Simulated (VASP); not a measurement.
# LuSe in VASP: a series of runs

The runs below take LuSe through single point, with PBEsol.

All numbers are computed with VASP 6.6.1; they aren't measurements. Logs are shortened: lines on timing, memory, paths and dates and some standing lists are left out, and cuts for length are marked.

**1. The cell of the first run**

It takes space group Fm-3m (No. 225, cubic). The conventional cell has a = 5.576 Å, b = 5.576 Å, c = 5.576 Å, α = 90.00°, β = 90.00°, γ = 90.00°. Within 3.7 Å of Lu (site symmetry m-3m) lie 6 Se at 2.79 Å. Se (site symmetry m-3m) has 6 Lu at 2.79 Å within 3.7 Å.

**2. Single point, PBEsol**

INCAR

```
ALGO = Normal ; EDIFF = 1E-7
ENCUT = 520 ; GGA = PS
ISIF = 2 ; ISMEAR = 0
LASPH = T ; LCHARG = F
LREAL = F ; LWAVE = F
NBANDS = 22 ; NELM = 80
PREC = Accurate ; SIGMA = 0.1
```

KPOINTS

```
k-points
0
Gamma
  7 7 7
```

POSCAR

```
LuSe
1.0
    0.0000000000      2.7880000000      2.7880000000
    2.7880000000      0.0000000000      2.7880000000
    2.7880000000      2.7880000000      0.0000000000
Lu Se
1 1
Direct
    0.0000000000      0.0000000000      0.0000000000
    0.5000000000      0.5000000000      0.5000000000
```

Potentials or basis: VASP PAW PBE potentials, release 64 (Lu, Se).

Launch:

```console
cat potpaw_PBE.64/Lu/POTCAR potpaw_PBE.64/Se/POTCAR > POTCAR
mpirun -np 1 vasp_std > vasp.out
```

OUTCAR:

```text
EDIFF = 1E-7
   ENCUT = 520
   GGA = PS
   ISIF = 2
   ISMEAR = 0
   LASPH = T
   LREAL = F
   NELM = 80
   PREC = Accurate

 ion  position               nearest neighbor table
   1  0.000  0.000  0.000-   2 2.79   2 2.79   2 2.79   2 2.79   2 2.79   2 2.79
   2  0.500  0.500  0.500-   1 2.79   1 2.79   1 2.79   1 2.79   1 2.79   1 2.79

  LATTYP: Found a face centered cubic cell.
 ALAT       =     5.5760000000

  Lattice vectors:

 A1 = (   0.0000000000,   2.7880000000,   2.7880000000)
 A2 = (   2.7880000000,   0.0000000000,   2.7880000000)
 A3 = (   2.7880000000,   2.7880000000,   0.0000000000)

Analysis of symmetry for initial positions (statically):
=====================================================================
 Subroutine PRICEL returns:
 Original cell was already a primitive cell.

 Routine SETGRP: Setting up the symmetry group for a
 face centered cubic supercell.

 Subroutine GETGRP returns: Found 48 space group operations
 (whereof 48 operations were pure point group operations)
 out of a pool of 48 trial point group operations.

The static configuration has the point symmetry O_h .

Analysis of symmetry for dynamics (positions and initial velocities):
=====================================================================
 Subroutine PRICEL returns:
 Original cell was already a primitive cell.

 Routine SETGRP: Setting up the symmetry group for a
 face centered cubic supercell.

 Subroutine GETGRP returns: Found 48 space group operations
 (whereof 48 operations were pure point group operations)
 out of a pool of 48 trial point group operations.

The dynamic configuration has the point symmetry O_h .

 Subroutine INISYM returns: Found 48 space group operations
 (whereof 48 operations are pure point group operations),
 and found     1 'primitive' translations

----------------------------------------------------------------------------------------

                                     Primitive cell

  volume of cell :      43.3419

  direct lattice vectors                    reciprocal lattice vectors
     0.000000000  2.788000000  2.788000000    -0.179340029  0.179340029  0.179340029
     2.788000000  0.000000000  2.788000000     0.179340029 -0.179340029  0.179340029
     2.788000000  2.788000000  0.000000000     0.179340029  0.179340029 -0.179340029

  length of vectors
     3.942827412  3.942827412  3.942827412     0.310626042  0.310626042  0.310626042

  position of ions in fractional coordinates (direct lattice)
     0.000000000  0.000000000  0.000000000
     0.500000000  0.500000000  0.500000000

  ion indices of the primitive-cell ions
   primitive index   ion index
                 1           1
                 2           2

----------------------------------------------------------------------------------------

 KPOINTS: k-points

Automatic generation of k-mesh.
 Grid dimensions read from file:
 generate k-points for:    7    7    7

 Generating k-lattice:

  Cartesian coordinates                     Fractional coordinates (reciprocal lattice)
    -0.025620004  0.025620004  0.025620004     0.142857143  0.000000000  0.000000000
     0.025620004 -0.025620004  0.025620004     0.000000000  0.142857143  0.000000000
     0.025620004  0.025620004 -0.025620004     0.000000000  0.000000000  0.142857143

  Length of vectors
     0.044375149  0.044375149  0.044375149

  Shift w.r.t. Gamma in fractional coordinates (k-lattice)
     0.000000000  0.000000000  0.000000000

 Subroutine IBZKPT returns following result:
 ===========================================

 Found     20 irreducible k-points:

 Following reciprocal coordinates:
            Coordinates               Weight
  0.000000  0.000000  0.000000      1.000000
  0.142857  0.000000  0.000000      8.000000
  0.285714  0.000000  0.000000      8.000000
  0.428571  0.000000  0.000000      8.000000
  0.142857  0.142857  0.000000      6.000000
  0.285714  0.142857  0.000000     24.000000
[... 12 lines left out ...]
 -0.428571  0.428571  0.142857     24.000000
 -0.285714  0.428571  0.142857     24.000000
   k-points           NKPTS =     20   k-points in BZ     NKDIM =     20   number of bands    NBANDS=     22
   number of dos      NEDOS =    301   number of ions     NIONS =      2
   total plane-waves  NPLWV =  27000
   dimension x,y,z NGX =    30 NGY =   30 NGZ =   30
   dimension x,y,z NGXF=    60 NGYF=   60 NGZF=   60
   ions per type =               1   1
   NGX,Y,Z   is equivalent  to a cutoff of  12.65, 12.65, 12.65 a.u.
   NGXF,Y,Z  is equivalent  to a cutoff of  25.30, 25.30, 25.30 a.u.
 SYSTEM =  unknown system
   PREC   = accura    normal or accurate (medium, high low for compatibility)
   ISTART =      0    job   : 0-new  1-cont  2-samecut
   ICHARG =      2    charge: 1-file 2-atom 10-const
   ISPIN  =      1    spin polarized calculation?
   LNONCOLLINEAR =      F non collinear calculations
   LSORBIT =      F    spin-orbit coupling
   LASPH  =      T    aspherical Exc in radial PAW
   ENCUT  =  520.0 eV  38.22 Ry    6.18 a.u.   7.33  7.33  7.33*2*pi/ulx,y,z
   NELM   =     80;   NELMIN=  2; NELMDL= -5     # of ELM steps
   EDIFF  = 0.1E-06   stopping-criterion for ELM
   LREAL  =      F    real-space projection
   EDIFFG = 0.1E-05   stopping-criterion for IOM
   NSW    =      0    number of steps for IOM
   IBRION =     -1    ionic relax: 0-MD 1-quasi-New 2-CG
   NFREE  =      0    steps in history (QN), initial steepest desc. (CG)
   ISIF   =      2    stress and relaxation
   ISYM   =      2    0-nonsym 1-usesym 2-fastsym
   POTIM  = 0.5000    time-step for ionic-motion
   TEBEG  =    0.0;   TEEND  =   0.0 temperature during run
   PSTRESS=    0.0 pullay stress
   NELECT =      31.0000    total number of electrons
   NUPDOWN=      -1.0000    fix difference up-down
   EMIN   =  10.00;   EMAX   =-10.00  energy-range for DOS
   EFERMI =   0.00;   METHOD = LEGACY
   ISMEAR =     0;   SIGMA  =   0.10  broadening in eV -4-tet -1-fermi 0-gaus
   EFERMI_NEDOS =   21; number of points for ismear=-14 and -15
   IALGO  =     38    algorithm
   IMIX   =      4    mixing-type and parameters
     AMIX     =   0.40;   BMIX     =  1.00
     AMIX_MAG =   1.60;   BMIX_MAG =  1.00
  volume/ion in A,a.u.               =      21.67       146.24
  Fermi-wavevector in a.u.,A,eV,Ry     =   1.464061  2.766675 29.163759  2.143476
  Thomas-Fermi vector in A             =   2.580082
   LORBIT       =      0    0 simple, 1 ext, 2 COOP (PROOUT), +10 PAW based schemes
   GGA     = PS    functional components
   LHFCALC =     F    Hartree Fock is set to
   AEXX    =    0.0000 exact exchange contribution
   IVDW    =     0    specifies the selected vdW correction
   LEPSILON=     F    determine dielectric tensor
   LRPA    =     F    only Hartree local field effects (RPA)
 non-spin polarized calculation
 Gauss-broadening in eV      SIGMA  =   0.10
  energy-cutoff  :      520.00
  volume of cell :       43.34
 maximum number of plane-waves:      1211
 NGX is ok and might be reduce to    30
   NGX = 15   NGY = 15   NGZ = 15

 number of electron      30.9999993 magnetization

 Free energy of the ion-electron system (eV)
  ---------------------------------------------------
  ext. energy  EPLUGINS =         0.00000000
  ---------------------------------------------------
  free energy    TOTEN  =       -12.03144659 eV

  energy without entropy =      -12.02612372  energy(sigma->0) =      -12.02878515

 E-fermi :   5.8367     XC(G=0): -11.2491

 val. band max:        5.6260690685   @ k =   0.1429   0.0000   0.0000
 cond. band min:       5.8676099167   @ k =   0.4286   0.1429   0.0000
 fundamental gap:      0.2415408481
 Fermi energy:         5.8367025339

 k-point     1 :       0.0000    0.0000    0.0000
  band No.  band energies     occupation
      1     -51.5925      2.00000
      2     -22.2590      2.00000
      3     -22.2590      2.00000
      4     -22.2590      2.00000
      5     -10.1226      2.00000
      6      -0.4804      2.00000
[... 14 lines left out ...]
     21       6.4139      0.00000
     22      12.2431      0.00000

 k-point     2 :       0.1429    0.0000    0.0000
  band No.  band energies     occupation
      1     -51.5915      2.00000
      2     -22.2967      2.00000
      3     -22.2618      2.00000
      4     -22.2618      2.00000
      5      -9.9113      2.00000
      6      -0.5280      2.00000
[... 14 lines left out ...]
     21       7.4993      0.00000
     22      13.1267      0.00000

 k-point     3 :       0.2857    0.0000    0.0000
  band No.  band energies     occupation
      1     -51.5894      2.00000
      2     -22.3797      2.00000
      3     -22.2680      2.00000
      4     -22.2680      2.00000
      5      -9.3887      2.00000
      6      -0.9431      2.00000
[... 14 lines left out ...]
     21       9.5454      0.00000
     22      13.0356      0.00000

 k-point     4 :       0.4286    0.0000    0.0000
  band No.  band energies     occupation
      1     -51.5877      2.00000
      2     -22.4445      2.00000
      3     -22.2730      2.00000
      4     -22.2730      2.00000
      5      -8.8991      2.00000
      6      -1.8820      2.00000
[... 14 lines left out ...]
     21      11.1993      0.00000
     22      12.6634      0.00000

 k-point     5 :       0.1429    0.1429    0.0000
  band No.  band energies     occupation
      1     -51.5912      2.00000
      2     -22.2929      2.00000
      3     -22.2704      2.00000
      4     -22.2704      2.00000
      5      -9.8603      2.00000
      6      -0.5282      2.00000
[... 14 lines left out ...]
     21       9.1915      0.00000
     22      13.4215      0.00000

 k-point     6 :       0.2857    0.1429    0.0000
  band No.  band energies     occupation
      1     -51.5895      2.00000
      2     -22.3529      2.00000
      3     -22.2803      2.00000
      4     -22.2763      2.00000
      5      -9.4931      2.00000
      6      -0.7391      2.00000
[... 14 lines left out ...]
     21      11.0929      0.00000
     22      13.2419      0.00000

 k-point     7 :       0.4286    0.1429    0.0000
  band No.  band energies     occupation
      1     -51.5876      2.00000
      2     -22.4178      2.00000
      3     -22.2874      2.00000
      4     -22.2841      2.00000
      5      -9.0414      2.00000
      6      -1.4151      2.00000
[... 224 lines left out ...]
      6      -0.4831      2.00000
[... 14 lines left out ...]
     21       9.9125      0.00000
     22      13.5294      0.00000

 k-point    17 :       0.4286    0.2857    0.1429
  band No.  band energies     occupation
      1     -51.5879      2.00000
      2     -22.3830      2.00000
      3     -22.3109      2.00000
      4     -22.2817      2.00000
      5      -9.2089      2.00000
      6      -0.9922      2.00000
[... 14 lines left out ...]
     21      11.0868      0.00000
     22      12.8530      0.00000

 k-point    18 :      -0.4286    0.2857    0.1429
  band No.  band energies     occupation
      1     -51.5866      2.00000
      2     -22.4072      2.00000
      3     -22.3282      2.00000
      4     -22.2928      2.00000
      5      -8.9697      2.00000
      6      -1.1747      2.00000
[... 14 lines left out ...]
     21      11.1204      0.00000
     22      12.8257      0.00000

 k-point    19 :      -0.4286    0.4286    0.1429
  band No.  band energies     occupation
      1     -51.5860      2.00000
      2     -22.3942      2.00000
      3     -22.3336      2.00000
      4     -22.3170      2.00000
      5      -9.0899      2.00000
      6      -0.5987      2.00000
[... 14 lines left out ...]
     21      10.0666      0.00000
     22      13.3803      0.00000

 k-point    20 :      -0.2857    0.4286    0.1429
  band No.  band energies     occupation
      1     -51.5858      2.00000
      2     -22.3710      2.00000
      3     -22.3693      2.00000
      4     -22.3126      2.00000
      5      -8.9950      2.00000
      6      -0.6447      2.00000
[... 14 lines left out ...]
     21      11.8695      0.00000
     22      13.5910      0.00000

------------------------ aborting loop because EDIFF is reached ----------------------------------------

  FORCE on cell =-STRESS in cart. coord.  units (eV):
  Direction    XX          YY          ZZ          XY          YZ          ZX
  --------------------------------------------------------------------------------------
  -------------------------------------------------------------------------------------
  Total       -0.1875374     -0.1875374     -0.1875374      0.0000000      0.0000000      0.0000000
  in kB       -6.9325059     -6.9325059     -6.9325059      0.0000000      0.0000000      0.0000000
  external PRESSURE =      -6.9325059 kB  Pullay stress =       0.0000000 kB

 VOLUME and BASIS-vectors are now :
 -----------------------------------------------------------------------------
  energy-cutoff  :      520.00
  volume of cell :       43.34
      direct lattice vectors                 reciprocal lattice vectors
     0.000000000  2.788000000  2.788000000    -0.179340029  0.179340029  0.179340029
     2.788000000  0.000000000  2.788000000     0.179340029 -0.179340029  0.179340029
     2.788000000  2.788000000  0.000000000     0.179340029  0.179340029 -0.179340029

 POSITION                                       TOTAL-FORCE (eV/Angst)
 -----------------------------------------------------------------------------------
      0.00000      0.00000      0.00000         0.000000      0.000000      0.000000
      2.78800      2.78800      2.78800        -0.000000     -0.000000     -0.000000
 -----------------------------------------------------------------------------------
    total drift:                               -0.000000      0.000000      0.000000

  FREE ENERGIE OF THE ION-ELECTRON SYSTEM (eV)
  ---------------------------------------------------
  free  energy   TOTEN  =       -12.0314465897 eV

  energy  without entropy=      -12.0261237195  energy(sigma->0) =      -12.02878515
```

Wall time 27 s (1 thread of AMD EPYC 7R43 (Zen 3), shared host); peak memory 0.15 GiB.

Results:

```yaml
Free_energy: -12.0314 eV
Pressure: -0.7 GPa
Band_gap_on_the_k_mesh: zero (an odd number of electrons rules out a gap without spin polarisation)
```

Caveat: the PAW data sets were made with another functional, which shifts forces and pressure a little; spin-orbit coupling is left out, which moves the levels of the heavy elements.

(Part 1 of 2 ends here.)
